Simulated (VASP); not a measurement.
# Band-edge properties of BN, part 3 of 8

Wanted: where the band edges of BN lie, how heavy the carriers are and how strain moves the gap. The start is a cell from a database of measured crystal structures.

VASP 6.6.1, plane waves and PAW; the level of theory is named at each step.

So far, least gap on mesh and path (eV): step 3 (bands on a dense mesh) 4.12.

The database entry behind the starting cell differs from later determinations by our own check (about 0.3 % short, minor phase), so it need not match the best structure at ambient conditions.

## 5. Dielectric tensor, Born charges and zone-centre modes (continued)

Level of this step: PBEsol; plane waves and PAW (B, N) (VASP).

OUTCAR, selected parts (step 5):

```text
   k-points           NKPTS =    148   k-points in BZ     NKDIM =    148   number of bands    NBANDS=     14

   NELECT =      16.0000    total number of electrons

  Total        0.7635650      0.7635648      0.1786095     -0.0000000     -0.0000000      0.0000000
  in kB       34.1091546     34.1091450      7.9786524     -0.0000000     -0.0000000      0.0000000
  external PRESSURE =      25.3989840 kB  Pullay stress =       0.0000000 kB

 POSITION                                       TOTAL-FORCE (eV/Angst)
 -----------------------------------------------------------------------------------
     -0.00000      1.44236      1.65892        -0.000000     -0.000000      0.000000
      1.24912      0.72118      4.97677         0.000000     -0.000000      0.000000
     -0.00000      1.44236      4.97677         0.000000      0.000000      0.000000
      1.24912      0.72118      1.65892        -0.000000      0.000000      0.000000
 -----------------------------------------------------------------------------------
    total drift:                               -0.000225      0.000130      0.000003

 MACROSCOPIC STATIC DIELECTRIC TENSOR (including local field effects in DFT)
 ------------------------------------------------------
           4.815375     0.000000     0.000000
          -0.000000     4.815374     0.000000
           0.000000     0.000000     2.740622
 ------------------------------------------------------

 PIEZOELECTRIC TENSOR (including local field effects)  for field in x, y, z        (C/m^2)
          XX          YY          ZZ          XY          YZ          ZX
  --------------------------------------------------------------------------------
  x     0.00000     0.00000     0.00000     0.00000     0.00000     0.00000
  y     0.00000     0.00000     0.00000     0.00000     0.00000     0.00000
  z     0.00000     0.00000     0.00000     0.00000     0.00000     0.00000

 BORN EFFECTIVE CHARGES (including local field effects) (in |e|, cummulative output)
 ---------------------------------------------------------------------------------
 ion    1
    1     2.70477     0.00000     0.00000
    2     0.00000     2.70477     0.00000
    3     0.00000    -0.00000     0.74814
 ion    2
    1     2.70477     0.00000     0.00000
    2     0.00000     2.70477     0.00000
    3     0.00000    -0.00000     0.74814
 ion    3
    1    -2.70477     0.00000     0.00000
    2     0.00000    -2.70477     0.00000
    3     0.00000     0.00000    -0.74814
 ion    4
    1    -2.70477     0.00000     0.00000
    2     0.00000    -2.70477     0.00000
    3    -0.00000     0.00000    -0.74814

 Eigenvectors and eigenvalues of the dynamical matrix
 ----------------------------------------------------

   1 f  =   41.314196 THz   259.584751 2PiTHz 1378.093252 cm-1   170.861710 meV
             X         Y         Z           dx          dy          dz
     -0.000001  1.442360  1.658925     0.530958    0.000000    0.000000
      1.249121  0.721179  4.976775    -0.530958   -0.000000    0.000000
     -0.000001  1.442360  4.976775     0.466994    0.000000   -0.000000
      1.249121  0.721179  1.658925    -0.466994   -0.000000   -0.000000

   2 f  =   41.314191 THz   259.584715 2PiTHz 1378.093058 cm-1   170.861686 meV
             X         Y         Z           dx          dy          dz
     -0.000001  1.442360  1.658925    -0.000000    0.530958   -0.000000
      1.249121  0.721179  4.976775     0.000000   -0.530958    0.000000
     -0.000001  1.442360  4.976775    -0.000000    0.466994   -0.000000
      1.249121  0.721179  1.658925     0.000000   -0.466994   -0.000000

   3 f  =   41.309340 THz   259.554241 2PiTHz 1377.931279 cm-1   170.841628 meV
             X         Y         Z           dx          dy          dz
     -0.000001  1.442360  1.658925     0.531167    0.000000    0.000000
      1.249121  0.721179  4.976775     0.531167    0.000000    0.000000
     -0.000001  1.442360  4.976775    -0.466756   -0.000000   -0.000000
[...]
1.249121  0.721179  4.976775    -0.000000    0.000000   -0.527630
     -0.000001  1.442360  4.976775    -0.000000    0.000000    0.470751
      1.249121  0.721179  1.658925     0.000000   -0.000000   -0.470751

   6 f  =   22.219172 THz   139.607176 2PiTHz  741.151803 cm-1    91.891071 meV
             X         Y         Z           dx          dy          dz
     -0.000001  1.442360  1.658925     0.000000   -0.000000   -0.531177
      1.249121  0.721179  4.976775    -0.000000    0.000000   -0.531177
     -0.000001  1.442360  4.976775    -0.000000    0.000000    0.466745
      1.249121  0.721179  1.658925     0.000000   -0.000000    0.466745

   7 f  =    3.023936 THz    18.999951 2PiTHz  100.867653 cm-1    12.505989 meV
             X         Y         Z           dx          dy          dz
     -0.000001  1.442360  1.658925    -0.000000    0.000000   -0.470751
      1.249121  0.721179  4.976775     0.000000   -0.000000    0.470751
     -0.000001  1.442360  4.976775     0.000000   -0.000000    0.527630
      1.249121  0.721179  1.658925    -0.000000    0.000000   -0.527630

   8 f  =    1.262363 THz     7.931662 2PiTHz   42.107907 cm-1     5.220713 meV
             X         Y         Z           dx          dy          dz
     -0.000001  1.442360  1.658925     0.466994   -0.000000   -0.000000
      1.249121  0.721179  4.976775    -0.466994    0.000000   -0.000000
     -0.000001  1.442360  4.976775    -0.530958    0.000000   -0.000000
      1.249121  0.721179  1.658925     0.530958   -0.000000   -0.000000

   9 f  =    1.262363 THz     7.931661 2PiTHz   42.107901 cm-1     5.220712 meV
             X         Y         Z           dx          dy          dz
     -0.000001  1.442360  1.658925     0.000000    0.466994    0.000000
      1.249121  0.721179  4.976775    -0.000000   -0.466994    0.000000
     -0.000001  1.442360  4.976775    -0.000000   -0.530958    0.000000
      1.249121  0.721179  1.658925     0.000000    0.530958    0.000000

  10 f/i=    0.000264 THz     0.001659 2PiTHz    0.008807 cm-1     0.001092 meV
             X         Y         Z           dx          dy          dz
     -0.000001  1.442360  1.658925     0.018632   -0.466384   -0.000000
      1.249121  0.721179  4.976775     0.018632   -0.466384   -0.000000
     -0.000001  1.442360  4.976775     0.021203   -0.530744   -0.000000
      1.249121  0.721179  1.658925     0.021203   -0.530744   -0.000000

  11 f/i=    0.000264 THz     0.001659 2PiTHz    0.008807 cm-1     0.001092 meV
             X         Y         Z           dx          dy          dz
     -0.000001  1.442360  1.658925    -0.466384   -0.018632    0.000001
      1.249121  0.721179  4.976775    -0.466384   -0.018632    0.000001
     -0.000001  1.442360  4.976775    -0.530744   -0.021203    0.000001
      1.249121  0.721179  1.658925    -0.530744   -0.021203    0.000001

  12 f/i=    0.000312 THz     0.001962 2PiTHz    0.010417 cm-1     0.001291 meV
             X         Y         Z           dx          dy          dz
     -0.000001  1.442360  1.658925     0.000001   -0.000000    0.466745
      1.249121  0.721179  4.976775     0.000001   -0.000000    0.466745
     -0.000001  1.442360  4.976775     0.000001   -0.000000    0.531177
      1.249121  0.721179  1.658925     0.000001   -0.000000    0.531177

 MACROSCOPIC STATIC DIELECTRIC TENSOR IONIC CONTRIBUTION
 ------------------------------------------------------
           1.733053     0.000000    -0.000000
           0.000000     1.733052    -0.000000
          -0.000000    -0.000000     0.458312
 ------------------------------------------------------

 ELASTIC MODULI CONTR FROM IONIC RELAXATION (kBar)
 Direction    XX          YY          ZZ          XY          YZ          ZX
 --------------------------------------------------------------------------------
 XX        -477.7322    477.7321      0.0000     -0.0000      0.0000      0.0000
 YY         477.7321   -477.7319     -0.0000      0.0000     -0.0000      0.0000
 ZZ           0.0000     -0.0000     -0.0000      0.0000     -0.0000      0.0000
 XY          -0.0000      0.0000      0.0000   -477.7321     -0.0000      0.0000
 YZ           0.0000     -0.0000     -0.0000     -0.0000     -0.0000      0.0000
 ZX           0.0000      0.0000      0.0000      0.0000      0.0000      0.0000
 --------------------------------------------------------------------------------

 PIEZOELECTRIC TENSOR IONIC CONTR  for field in x, y, z        (C/m^2)
          XX          YY          ZZ          XY          YZ          ZX
  --------------------------------------------------------------------------------
  x     0.00000    -0.00000    -0.00000    -0.00000     0.00000     0.00000
  y    -0.00000    -0.00000    -0.00000     0.00000     0.00000     0.00000
  z     0.00000    -0.00000    -0.00000     0.00000     0.00000     0.00000

[... 9 parts as in an earlier step ...]

[... 1 further part left out ...]
```

Energies printed during the response cycles are not total energies of the cell.

This step gave:

| Item | Value |
| --- | --- |
| irreducible k-points | 148 |
| pressure of the cell | 2.540 GPa |
| largest force of the cell | 0 eV/Å |
| Fermi energy | 2.358 eV |
| valence top at k | 0.3333, 0.2778, 0 |
| gap on the k-mesh | 4.125 eV |

Electronic dielectric tensor with local fields:

```
4.82 0.00 0.00
0.00 4.82 0.00
0.00 0.00 2.74
```

Ionic part of the static dielectric tensor:

```
1.73 0.00 0.00
0.00 1.73 0.00
0.00 0.00 0.46
```

Born effective charge (e), principal values of the symmetric part by kind of site:

```tsv
atom	atoms with these values	low	middle	high	mean
B1	2	0.75	2.70	2.70	2.05
N3	2	-2.70	-2.70	-0.75	-2.05
```

In full for B1:

```
2.70 0.00 0.00
0.00 2.70 0.00
0.00 0.00 0.75
```

Infrared lines, with heights relative to the strongest:

```tsv
position (cm⁻¹)	lines merged	squared mode dipole, relative
42	2	0.0
101	1	0.0
741	1	3.8
792	1	0.0
1378	4	100
```

Transverse limit, no LO-TO splitting. The modes at Γ (shares of kinetic energy by element, %):

```tsv
mode	frequency (cm⁻¹)	symmetry	IR	B %	N %
1	0.0	acoustic	2.4e-9	44	56
2	0.0	acoustic	4.4e-8	44	56
3	0.0	acoustic	4.4e-8	44	56
4	42.1	E2g	0	44	56
5	42.1	E2g	0	44	56
6	100.9	Bg	0	44	56
7	741.2	A2u	0.18	56	44
8	791.9	Bg	0	56	44
9	1377.9	E1u	2.4	56	44
10	1377.9	E1u	2.4	56	44
11	1378.1	E2g	0	56	44
12	1378.1	E2g	0	56	44
```

Displacements in mode 4 (42.1 cm⁻¹), the largest set to 1:
```
B1   0.00  1.00  0.00
B2   0.00 -1.00  0.00
N3   0.00 -1.00  0.00
N4   0.00  1.00  0.00
```

Displacements in mode 11 (1378.1 cm⁻¹), the largest set to 1:
```
B1   0.00  1.00  0.00
B2   0.00 -1.00  0.00
N3   0.00  0.77  0.00
N4   0.00 -0.77  0.00
```

## 6. Bands on the mesh of the strain series

The unstrained gap is taken on the mesh of the strained cells, so that mesh errors cancel.

Input file INCAR:

```
SYSTEM = BN
PREC = Accurate
ENCUT = 520
EDIFF = 1E-06
NELM = 100
ISMEAR = 0
SIGMA = 0.02
LREAL = .FALSE.
ALGO = Normal
GGA = PS
NBANDS = 22
LORBIT = 11
LWAVE = .FALSE.
LCHARG = .FALSE.
KPAR = 4
ISIF = 2
```

Input file POSCAR:

```
BN
1.0
    2.4982400000      0.0000000000      0.0000000000
   -1.2491200000      2.1635390000      0.0000000000
    0.0000000000      0.0000000000      6.6357000000
B N
2 2
Direct
    0.3333330000      0.6666670000      0.2500000000
    0.6666670000      0.3333330000      0.7500000000
    0.3333330000      0.6666670000      0.7500000000
    0.6666670000      0.3333330000      0.2500000000
```

Input file KPOINTS:

```
Automatic mesh
0
Gamma
12 12 4
0 0 0
```

Input file KPOINTS_OPT:

```
Line mode
16
Line-mode
Reciprocal
  0.00000000   0.00000000   0.00000000 GAMMA
  0.50000000   0.00000000   0.00000000 M

  0.50000000   0.00000000   0.00000000 M
  0.33333333   0.33333333   0.00000000 K

  0.33333333   0.33333333   0.00000000 K
  0.00000000   0.00000000   0.00000000 GAMMA

  0.00000000   0.00000000   0.00000000 GAMMA
  0.00000000   0.00000000   0.50000000 A

  0.00000000   0.00000000   0.50000000 A
  0.50000000   0.00000000   0.50000000 L

  0.50000000   0.00000000   0.50000000 L
  0.33333333   0.33333333   0.50000000 H

  0.33333333   0.33333333   0.50000000 H
  0.00000000   0.00000000   0.50000000 A

  0.50000000   0.00000000   0.50000000 L
  0.50000000   0.00000000   0.00000000 M

  0.33333333   0.33333333   0.00000000 K
  0.33333333   0.33333333   0.50000000 H
```

Potentials, in the order of the species: B and N (PBE family, release 64).

Launch:

```bash
$ mpirun -np 4 vasp_std
```

What it wrote:

```text
[... set-up lines as in an earlier step ...]
 entering main loop
       N       E                     dE             d eps       ncg     rms          rms(c)
DAV:   1     0.432626681442E+02    0.43263E+02   -0.74484E+03  2532   0.671E+02
DAV:   2    -0.373646781423E+02   -0.80627E+02   -0.75391E+02  3154   0.186E+02
DAV:   3    -0.400282319181E+02   -0.26636E+01   -0.26445E+01  3170   0.298E+01
DAV:   4    -0.400397404415E+02   -0.11509E-01   -0.11508E-01  2762   0.218E+00
DAV:   5    -0.400397989654E+02   -0.58524E-04   -0.58523E-04  3178   0.137E-01    0.111E+01
DAV:   6    -0.369422080364E+02    0.30976E+01   -0.23641E+00  2898   0.122E+01    0.507E+00
DAV:   7    -0.366385481729E+02    0.30366E+00   -0.47104E-01  2956   0.428E+00    0.314E+00
DAV:   8    -0.365549721276E+02    0.83576E-01   -0.14390E-01  3024   0.219E+00    0.398E-01
DAV:   9    -0.365526681903E+02    0.23039E-02   -0.61658E-03  2808   0.596E-01    0.194E-01
DAV:  10    -0.365532849148E+02   -0.61672E-03   -0.93400E-04  2760   0.182E-01    0.316E-02
DAV:  11    -0.365533032680E+02   -0.18353E-04   -0.31131E-05  3026   0.390E-02    0.167E-02
DAV:  12    -0.365533246619E+02   -0.21394E-04   -0.23141E-05  2730   0.239E-02    0.266E-03
DAV:  13    -0.365533249561E+02   -0.29419E-06   -0.25900E-07  2702   0.327E-03
   1 F= -.36553325E+02 E0= -.36553325E+02  d E =-.101649E-12
 Start KPOINTS_OPT (optional k-point list driver)
k-point batch [1-57\144]
       N       E                     dE             ncg
DAV:   1     0.171301111473E+03   -0.26321E+05     2524
DAV:   2    -0.414968387358E+04   -0.43210E+04     3276
DAV:   3    -0.428724337813E+04   -0.13756E+03     3148
DAV:   4    -0.428769798458E+04   -0.45461E+00     2742
DAV:   5    -0.428769957099E+04   -0.15864E-02     3078
DAV:   6    -0.428769958019E+04   -0.91971E-05     2884
DAV:   7    -0.428769958025E+04   -0.57257E-07     2604
[...]
k-point batch [115-144\144]
       N       E                     dE             ncg
DAV:   1     0.160802644137E+05   -0.25060E+05     1320
DAV:   2     0.140110432424E+05   -0.20692E+04     1606
DAV:   3     0.139410676842E+05   -0.69976E+02     1694
DAV:   4     0.139408069066E+05   -0.26078E+00     1434
DAV:   5     0.139408059984E+05   -0.90822E-03     1588
DAV:   6     0.139408059935E+05   -0.48851E-05     1548
DAV:   7     0.139408059935E+05   -0.27310E-07     1372
```

Elapsed: 27 s, on 4 MPI ranks of AMD EPYC 7R43, shared host; peak memory 0.62 GiB.

Parts of OUTCAR (step 6):

```text
   k-points           NKPTS =     57   k-points in BZ     NKDIM =     57   number of bands    NBANDS=     22

   NELECT =      16.0000    total number of electrons

 E-fermi :   2.3114

 k-point     2 :       0.0833   -0.0000    0.0000
  band No.  band energies     occupation
    ...
      4      -1.7624      2.00000
      5       0.3700      2.00000
      6       0.4028      2.00000
      7       0.6667      2.00000
      8       0.7086      2.00000
      9       7.5299      0.00000
     10      12.3476      0.00000
     11      13.6334      0.00000
     12      13.8333      0.00000
     13      14.3983      0.00000
    ...

  Total        0.7653503      0.7653501      0.1812113      0.0000000     -0.0000000      0.0000000
  in kB       34.1889057     34.1888961      8.0948748      0.0000000     -0.0000000      0.0000000
  external PRESSURE =      25.4908922 kB  Pullay stress =       0.0000000 kB

 POSITION                                       TOTAL-FORCE (eV/Angst)
 -----------------------------------------------------------------------------------
     -0.00000      1.44236      1.65892        -0.000000     -0.000000      0.000000
      1.24912      0.72118      4.97677         0.000000     -0.000000      0.000000
     -0.00000      1.44236      4.97677         0.000000     -0.000000      0.000000
      1.24912      0.72118      1.65892        -0.000000      0.000000      0.000000
 -----------------------------------------------------------------------------------
    total drift:                               -0.000225      0.000130      0.000003

  FREE ENERGIE OF THE ION-ELECTRON SYSTEM (eV)
  ---------------------------------------------------
  free  energy   TOTEN  =       -36.5533249561 eV

  energy  without entropy=      -36.5533249561  energy(sigma->0) =      -36.55332496

[... 11 parts as in an earlier step ...]

[... 5 further parts left out ...]
```

Numbers from this step:

- SCF cycles: 13
- bands: 22
- irreducible k-points: 57
- Fermi energy: 2.311 eV
- pressure: 2.549 GPa
- least gap on mesh and path: 4.125 eV
- valence top at k: 0.3111, 0.3111, 0

Electronic bands along the path, in eV, zero at the valence-band top; v1 is the highest filled band, c1 the lowest empty one:

```tsv
point	v4	v3	v2	v1	c1	c2	c3	c4
Γ	-1.33	-1.33	-1.29	-1.29	5.02	10.17	11.54	11.54
0.47 of the way	-4.70	-2.91	-2.83	-2.78	6.66	8.99	9.64	10.63
M	-4.18	-4.11	-1.52	-0.48	4.12	5.55	9.47	9.93
0.47 of the way	-5.39	-5.32	-1.13	-0.24	4.36	5.41	10.98	11.75
K	-7.16	-7.16	-0.13	-0.13	4.76	4.76	10.49	13.12
0.47 of the way	-4.23	-4.17	-3.91	-2.05	7.86	7.94	8.04	12.32
Γ	-1.33	-1.33	-1.29	-1.29	5.02	10.17	11.54	11.54
0.47 of the way	-1.32	-1.32	-1.30	-1.30	5.65	9.37	11.55	11.55
A	-1.31	-1.31	-1.31	-1.31	7.44	7.44	11.60	11.60
0.47 of the way	-3.99	-3.99	-2.81	-2.81	8.13	8.13	10.44	10.44
L	-4.14	-4.14	-0.98	-0.98	4.61	4.61	9.89	9.89
0.47 of the way	-5.36	-5.36	-0.65	-0.65	4.67	4.67	11.67	11.67
H	-7.17	-7.17	-0.04	-0.04	4.54	4.54	11.73	11.73
0.47 of the way	-4.21	-4.21	-3.05	-3.05	7.63	7.63	10.82	10.82
A	-1.31	-1.31	-1.31	-1.31	7.44	7.44	11.60	11.60
jump to L	-4.14	-4.14	-0.98	-0.98	4.61	4.61	9.89	9.89
0.47 of the way	-4.17	-4.12	-1.34	-0.63	4.23	5.18	9.68	9.94
M	-4.18	-4.11	-1.52	-0.48	4.12	5.55	9.47	9.93
jump to K	-7.16	-7.16	-0.13	-0.13	4.76	4.76	10.49	13.12
0.53 of the way	-7.17	-7.17	-0.08	-0.08	4.64	4.64	10.86	12.92
H	-7.17	-7.17	-0.04	-0.04	4.54	4.54	11.73	11.73
```

Of the projections kept (B, N), the largest for each band there; the rest of the weight can lie on other orbitals:

```tsv
point	v4	v3	v2	v1	c1	c2	c3	c4
Γ	N 0.70	N 0.70	N 0.70	N 0.70	N 1.00	N 0.97	B 0.82	B 0.82
M	N 0.59	N 0.59	N 0.82	N 0.93	B 0.99	B 0.72	B 0.53	B 0.72
K	B 0.53	B 0.53	N 0.99	N 0.99	B 0.94	B 0.94	-	N 0.80
Γ	N 0.70	N 0.70	N 0.70	N 0.70	N 1.00	N 0.97	B 0.82	B 0.82
A	N 0.70	N 0.70	N 0.70	N 0.70	N 0.96	N 0.96	B 0.82	B 0.82
L	N 0.59	N 0.59	N 0.87	N 0.87	B 0.85	B 0.85	B 0.66	B 0.66
```

The electronic bands as a text plot (rows in eV, shown from -8.0 to 9.9 only):

```
    9.5 |   +   +++         ++   +        +                +++
    8.8 |    + +          + +     +
    8.0 |    ++            +         ++++             ++++
    7.3 |    +++          +        ++    +           +    +
    6.5 |   +            +  ++                      +
    5.8 |  +   +++++    ++    +   +       +                  +
    5.0 |++         +++++      +++         +      ++       ++ +
    4.3 |       ++++++                      ++++++         +++ ++
    3.6 |
    2.8 |
    2.1 |
    1.3 |
    0.6 |
   -0.2 |        ********                      ****          ****
   -0.9 |       *   **   *                 ****    *       **
   -1.7 |***   *****    ***   ********    *         *    ** **
   -2.4 | *****            * **      **  *           *  **
   -3.2 |   ****          * **        ***             ***
   -3.9 |**** *****        * ****      ******         **   ***
   -4.6 |    *    **      * *    **   **     *       * **
   -5.4 |   **      *    *   *     ***  *     *     * *  **
   -6.1 |***  *      *  ** *  *****            *   *
   -6.9 |            ***  *              *      *** **        ***
   -7.6 |      *      ****                         *          ***
         Γ       M    K         Γ  A        L    H        A|LM|KH
```

On this path the gap is indirect, 4.12 eV, with the valence top between K and Γ and the conduction bottom at M. The least direct gap is 4.58 eV.

(Continued in part 4 of 8.)

[Lines on the potential files, build, host, timing and source positions are cut from VASP's logs without a mark.]

[Logs are printed without paths, hosts, clocks, repeated set-up lines and the standing remarks that a program may print on its own settings, such as how far it seeks lower states.]

[Hosts, paths, dates, database ids (printed as entryN), source tags and the programs' standing remarks are cut or masked in the printed files.]

[In band tables of VASP the shares of atoms and orbitals are scaled to a sum of 1 inside the atoms' spheres.]
